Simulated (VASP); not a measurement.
# Tl2Pt (I4/mcm) in VASP: single point with r2SCAN

Aim: the single point of Tl2Pt with r2SCAN.

Everything below comes from runs of VASP 6.6.1. Logs are shortened: lines on timing, memory, paths and dates and some standing lists are left out, and cuts for length are marked.

## (1) The cell of the first run

The structure is tetragonal, space group I4/mcm (No. 140). The conventional cell has a = 6.893 Å, b = 6.893 Å, c = 5.592 Å, α = 90.00°, β = 90.00°, γ = 90.00°. Within 3.9 Å of Tl (site symmetry m2m) lie 4 Pt at 2.94 Å and 11 Tl at 3.12 to 3.66 Å. Within 3.7 Å of Pt (site symmetry 422) lie 2 Pt at 2.80 Å and 8 Tl at 2.94 Å.

## (2) Single point, r2SCAN

POSCAR reads:

```
Tl2Pt
1.0
   -3.4466926000      3.4466926000      2.7958024500
    3.4466926000     -3.4466926000      2.7958024500
    3.4466926000      3.4466926000     -2.7958024500
Tl Pt
4 2
Direct
    0.6598806159      0.1598806159      0.8197612318
    0.1598806159      0.3401193841      0.5000000000
    0.3401193841      0.8401193841      0.1802387682
    0.8401193841      0.6598806159      0.5000000000
    0.2500000000      0.2500000000      0.0000000000
    0.7500000000      0.7500000000      0.0000000000
```

INCAR.step1 reads:

```
SYSTEM = Tl2Pt
ALGO = Normal ; EDIFF = 1E-4
ENCUT = 520 ; GGA = PE
ISMEAR = -1 ; LASPH = .TRUE.
LCHARG = .FALSE. ; LREAL = .FALSE.
LWAVE = .TRUE. ; NBANDS = 45
NELM = 60 ; PREC = Accurate
SIGMA = 0.1
```

INCAR.step2 reads:

```
SYSTEM = Tl2Pt
ALGO = Normal ; EDIFF = 1E-6
ENCUT = 520 ; ISIF = 2
ISMEAR = -1 ; ISTART = 1
LASPH = .TRUE. ; LCHARG = .FALSE.
LMIXTAU = .TRUE. ; LREAL = .FALSE.
LWAVE = .FALSE. ; METAGGA = R2SCAN
NBANDS = 45 ; NELM = 60
PREC = Accurate ; SIGMA = 0.1
```

KPOINTS reads:

```
k-points
0
G
  8 8 8
  0 0 0
```

Potentials or basis: VASP PAW PBE potentials, release 64 (Tl_d, Pt).

Started as:

```
> cat potpaw_PBE.64/Tl_d/POTCAR potpaw_PBE.64/Pt/POTCAR > POTCAR
> cp INCAR.step1 INCAR
> mpirun -np 1 vasp_std > vasp.out
> cp INCAR.step2 INCAR
> mpirun -np 1 vasp_std > vasp.out
```

OUTCAR:

```text
SYSTEM = Tl2Pt
   EDIFF = 1E-6
   ENCUT = 520
   ISIF = 2
   ISMEAR = -1
   ISTART = 1
   LASPH = .TRUE.
   LREAL = .FALSE.
   METAGGA = R2SCAN
   NELM = 60
   PREC = Accurate

 ion  position               nearest neighbor table
   1  0.660  0.160  0.820-   5 2.94   6 2.94   5 2.94   6 2.94   3 3.12   3 3.30   3 3.30   4 3.56
                             2 3.56   2 3.56   4 3.56   4 3.66   2 3.66   2 3.66   4 3.66
   2  0.160  0.340  0.500-   6 2.94   5 2.94   5 2.94   6 2.94   4 3.12   4 3.30   4 3.30   3 3.56
                             1 3.56   1 3.56   3 3.56   1 3.66   3 3.66   1 3.66   3 3.66
   3  0.340  0.840  0.180-   5 2.94   6 2.94   5 2.94   6 2.94   1 3.12   1 3.30   1 3.30   2 3.56
                             4 3.56   4 3.56   2 3.56   2 3.66   4 3.66   4 3.66   2 3.66
   4  0.840  0.660  0.500-   5 2.94   6 2.94   6 2.94   5 2.94   2 3.12   2 3.30   2 3.30   1 3.56
                             1 3.56   3 3.56   3 3.56   1 3.66   3 3.66   3 3.66   1 3.66
   5  0.250  0.250  0.000-   6 2.80   6 2.80   1 2.94   2 2.94   3 2.94   4 2.94   2 2.94   4 2.94
                             1 2.94   3 2.94
   6  0.750  0.750  0.000-   5 2.80   5 2.80   1 2.94   3 2.94   4 2.94   3 2.94   4 2.94   1 2.94
                             2 2.94   2 2.94

  LATTYP: Found a body centered tetragonal cell.
 ALAT       =     6.8933852000
 C/A-ratio  =     0.8111551491

  Lattice vectors:

 A1 = (  -3.4466926000,   3.4466926000,   2.7958024500)
 A2 = (   3.4466926000,  -3.4466926000,   2.7958024500)
 A3 = (   3.4466926000,   3.4466926000,  -2.7958024500)

Analysis of symmetry for initial positions (statically):
=====================================================================
 Subroutine PRICEL returns:
 Original cell was already a primitive cell.

 Routine SETGRP: Setting up the symmetry group for a
 body centered tetragonal supercell.

 Subroutine GETGRP returns: Found 16 space group operations
 (whereof  8 operations were pure point group operations)
 out of a pool of 16 trial point group operations.

The static configuration has the point symmetry C_4h.
 The point group associated with its full space group is D_4h.

Analysis of symmetry for dynamics (positions and initial velocities):
=====================================================================
 Subroutine PRICEL returns:
 Original cell was already a primitive cell.

 Routine SETGRP: Setting up the symmetry group for a
 body centered tetragonal supercell.

 Subroutine GETGRP returns: Found 16 space group operations
 (whereof  8 operations were pure point group operations)
 out of a pool of 16 trial point group operations.

The dynamic configuration has the point symmetry C_4h.
 The point group associated with its full space group is D_4h.

 Subroutine INISYM returns: Found 16 space group operations
 (whereof  8 operations are pure point group operations),
 and found     1 'primitive' translations

----------------------------------------------------------------------------------------

                                     Primitive cell

  volume of cell :     132.8531

  direct lattice vectors                    reciprocal lattice vectors
    -3.446692600  3.446692600  2.795802450     0.000000000  0.145066607  0.178839531
     3.446692600 -3.446692600  2.795802450     0.145066607  0.000000000  0.178839531
     3.446692600  3.446692600 -2.795802450     0.145066607  0.145066607  0.000000000

  length of vectors
     5.619242929  5.619242929  5.619242929     0.230277872  0.230277872  0.205155163

  position of ions in fractional coordinates (direct lattice)
     0.659880616  0.159880616  0.819761232
     0.159880616  0.340119384  0.500000000
     0.340119384  0.840119384  0.180238768
     0.840119384  0.659880616  0.500000000
     0.250000000  0.250000000  0.000000000
     0.750000000  0.750000000  0.000000000

  ion indices of the primitive-cell ions
   primitive index   ion index
                 1           1
                 2           2
                 3           3
                 4           4
                 5           5
                 6           6

----------------------------------------------------------------------------------------

 KPOINTS: k-points

Automatic generation of k-mesh.
 Grid dimensions read from file:
 generate k-points for:    8    8    8

 Generating k-lattice:

  Cartesian coordinates                     Fractional coordinates (reciprocal lattice)
     0.000000000  0.018133326  0.022354941     0.125000000  0.000000000  0.000000000
     0.018133326  0.000000000  0.022354941     0.000000000  0.125000000  0.000000000
     0.018133326  0.018133326  0.000000000     0.000000000  0.000000000  0.125000000

  Length of vectors
     0.028784734  0.028784734  0.025644395

  Shift w.r.t. Gamma in fractional coordinates (k-lattice)
     0.000000000  0.000000000  0.000000000

 Subroutine IBZKPT returns following result:
 ===========================================

 Found     59 irreducible k-points:

 Following reciprocal coordinates:
            Coordinates               Weight
  0.000000  0.000000  0.000000      1.000000
  0.125000  0.000000  0.000000      8.000000
  0.250000  0.000000  0.000000      8.000000
  0.375000 -0.000000  0.000000      8.000000
  0.500000  0.000000  0.000000      4.000000
  0.125000  0.125000  0.000000      8.000000
[... 16 lines left out ...]
  0.250000  0.125000  0.125000     16.000000
  0.375000  0.125000  0.125000      8.000000
 [... further k-points ...]
   k-points           NKPTS =     59   k-points in BZ     NKDIM =     59   number of bands    NBANDS=     45
   number of dos      NEDOS =    301   number of ions     NIONS =      6
   total plane-waves  NPLWV =  74088
   dimension x,y,z NGX =    42 NGY =   42 NGZ =   42
   dimension x,y,z NGXF=    84 NGYF=   84 NGZF=   84
   ions per type =               4   2
   NGX,Y,Z   is equivalent  to a cutoff of  12.43, 12.43, 12.43 a.u.
   NGXF,Y,Z  is equivalent  to a cutoff of  24.85, 24.85, 24.85 a.u.
 SYSTEM =  Tl2Pt
   PREC   = accura    normal or accurate (medium, high low for compatibility)
   ISTART =      1    job   : 0-new  1-cont  2-samecut
   ICHARG =      0    charge: 1-file 2-atom 10-const
   ISPIN  =      1    spin polarized calculation?
   LNONCOLLINEAR =      F non collinear calculations
   LSORBIT =      F    spin-orbit coupling
   LASPH  =      T    aspherical Exc in radial PAW
   ENCUT  =  520.0 eV  38.22 Ry    6.18 a.u.  10.45 10.45 10.45*2*pi/ulx,y,z
   NELM   =     60;   NELMIN=  2; NELMDL=  0     # of ELM steps
   EDIFF  = 0.1E-05   stopping-criterion for ELM
   LREAL  =      F    real-space projection
   EDIFFG = 0.1E-04   stopping-criterion for IOM
   NSW    =      0    number of steps for IOM
   IBRION =     -1    ionic relax: 0-MD 1-quasi-New 2-CG
   NFREE  =      0    steps in history (QN), initial steepest desc. (CG)
   ISIF   =      2    stress and relaxation
   ISYM   =      2    0-nonsym 1-usesym 2-fastsym
   POTIM  = 0.5000    time-step for ionic-motion
   TEBEG  =    0.0;   TEEND  =   0.0 temperature during run
   PSTRESS=    0.0 pullay stress
   NELECT =      72.0000    total number of electrons
   NUPDOWN=      -1.0000    fix difference up-down
   EMIN   =  10.00;   EMAX   =-10.00  energy-range for DOS
   EFERMI =   0.00;   METHOD = LEGACY
   ISMEAR =    -1;   SIGMA  =   0.10  broadening in eV -4-tet -1-fermi 0-gaus
   EFERMI_NEDOS =   21; number of points for ismear=-14 and -15
   IALGO  =     38    algorithm
   IMIX   =      4    mixing-type and parameters
     AMIX     =   0.40;   BMIX     =  1.00
     AMIX_MAG =   1.60;   BMIX_MAG =  1.00
  volume/ion in A,a.u.               =      22.14       149.42
  Fermi-wavevector in a.u.,A,eV,Ry     =   1.334735  2.522284 24.239027  1.781518
  Thomas-Fermi vector in A             =   2.463494
   LORBIT       =      0    0 simple, 1 ext, 2 COOP (PROOUT), +10 PAW based schemes
   METAGGA = R2SCAN    functional components
   LHFCALC =     F    Hartree Fock is set to
   AEXX    =    0.0000 exact exchange contribution
   IVDW    =     0    specifies the selected vdW correction
   LEPSILON=     F    determine dielectric tensor
   LRPA    =     F    only Hartree local field effects (RPA)
 non-spin polarized calculation
  energy-cutoff  :      520.00
  volume of cell :      132.85
 maximum number of plane-waves:      3623
 NGX is ok and might be reduce to    42
   NGX = 21   NGY = 21   NGZ = 21

 number of electron      71.9999983 magnetization

 Free energy of the ion-electron system (eV)
  ---------------------------------------------------
  ext. energy  EPLUGINS =         0.00000000
  ---------------------------------------------------
  free energy    TOTEN  =      -316.36281554 eV

  energy without entropy =     -316.29762544  energy(sigma->0) =     -316.33022049

 E-fermi :   8.3973     XC(G=0): -12.1745

 val. band max:        8.3739321503   @ k =  -0.1250   0.5000   0.1250
 cond. band min:       8.4330958086   @ k =  -0.2500   0.2500   0.2500
 fundamental gap:      0.0591636583
 Fermi energy:         8.3972638268

 k-point     1 :       0.0000    0.0000    0.0000
  band No.  band energies     occupation
      1      -4.1422      2.00000
      2      -4.0263      2.00000
      3      -3.9570      2.00000
      4      -3.9570      2.00000
      5      -3.9179      2.00000
      6      -3.8820      2.00000
[... 37 lines left out ...]
     44      13.7915      0.00000
     45      15.0622      0.00000

 k-point     2 :       0.1250    0.0000    0.0000
  band No.  band energies     occupation
      1      -4.1100      2.00000
      2      -4.0575      2.00000
      3      -4.0089      2.00000
      4      -3.9689      2.00000
      5      -3.9233      2.00000
      6      -3.8779      2.00000
[... 37 lines left out ...]
     44      13.1895      0.00000
     45      15.0031      0.00000

 k-point     3 :       0.2500    0.0000    0.0000
  band No.  band energies     occupation
      1      -4.1068      2.00000
      2      -4.0775      2.00000
      3      -4.0279      2.00000
      4      -3.9870      2.00000
      5      -3.9165      2.00000
      6      -3.8672      2.00000
[... 997 lines left out ...]
     44      13.9370      0.00000
     45      15.0949      0.00000

 k-point    24 :       0.3750    0.1250    0.1250
  band No.  band energies     occupation
      1      -4.0726      2.00000
      2      -4.0726      2.00000
      3      -4.0661      2.00000
      4      -4.0661      2.00000
      5      -3.9350      2.00000
      6      -3.9350      2.00000
[... 37 lines left out ...]
     44      13.9442      0.00000
     45      14.9643      0.00000

 [... further k-points ...]

------------------------ aborting loop because EDIFF is reached ----------------------------------------

  FORCE on cell =-STRESS in cart. coord.  units (eV):
  Direction    XX          YY          ZZ          XY          YZ          ZX
  --------------------------------------------------------------------------------------
  -------------------------------------------------------------------------------------
  Total        1.3735066      1.3735066      1.6721384      0.0000000      0.0000000      0.0000000
  in kB       16.5641733     16.5641733     20.1656038      0.0000000      0.0000000      0.0000000
  external PRESSURE =      17.7646501 kB  Pullay stress =       0.0000000 kB

 VOLUME and BASIS-vectors are now :
 -----------------------------------------------------------------------------
  energy-cutoff  :      520.00
  volume of cell :      132.85
      direct lattice vectors                 reciprocal lattice vectors
    -3.446692600  3.446692600  2.795802450     0.000000000  0.145066607  0.178839531
     3.446692600 -3.446692600  2.795802450     0.145066607  0.000000000  0.178839531
     3.446692600  3.446692600 -2.795802450     0.145066607  0.145066607  0.000000000

 POSITION                                       TOTAL-FORCE (eV/Angst)
 -----------------------------------------------------------------------------------
      1.10212      4.54881      0.00000        -0.006364     -0.006364     -0.000000
      2.34457      1.10212      0.00000         0.006364     -0.006364      0.000000
      2.34457     -1.10212      2.79580         0.006364      0.006364     -0.000000
      1.10212      2.34457      2.79580        -0.006364      0.006364      0.000000
      0.00000      0.00000      1.39790         0.000000     -0.000000     -0.000000
      0.00000      0.00000      4.19370         0.000000     -0.000000     -0.000000
 -----------------------------------------------------------------------------------
    total drift:                               -0.000000     -0.000000      0.000000

  FREE ENERGIE OF THE ION-ELECTRON SYSTEM (eV)
  ---------------------------------------------------
  free  energy   TOTEN  =      -316.3628155408 eV

  energy  without entropy=     -316.2976254434  energy(sigma->0) =     -316.33022049
```

It took 36 min on 1 thread of Intel Xeon 8259CL, shared host; peak memory 0.47 GiB.

What came out:

* Free energy: -316.3628 eV
* Pressure: 1.8 GPa
* Largest force: 0.009 eV/Å
* Band gap on the k mesh: zero (bands 36 and 37 overlap by 1.60 eV)

Forces on the atoms (eV/Å):
```
Tl  -0.006 -0.006  0.000
Tl   0.006 -0.006  0.000
Tl   0.006  0.006  0.000
Tl  -0.006  0.006  0.000
Pt   0.000  0.000  0.000
Pt   0.000  0.000  0.000
```

Stress tensor (GPa, compression positive):
```
1.66 0.00 0.00
0.00 1.66 0.00
0.00 0.00 2.02
```

Caveat: the PAW data sets were made with another functional, which shifts forces and pressure a little; spin-orbit coupling is left out, which moves the levels of the heavy elements.

The gap in the log of VASP goes by the Fermi energy; the results here count the filled bands.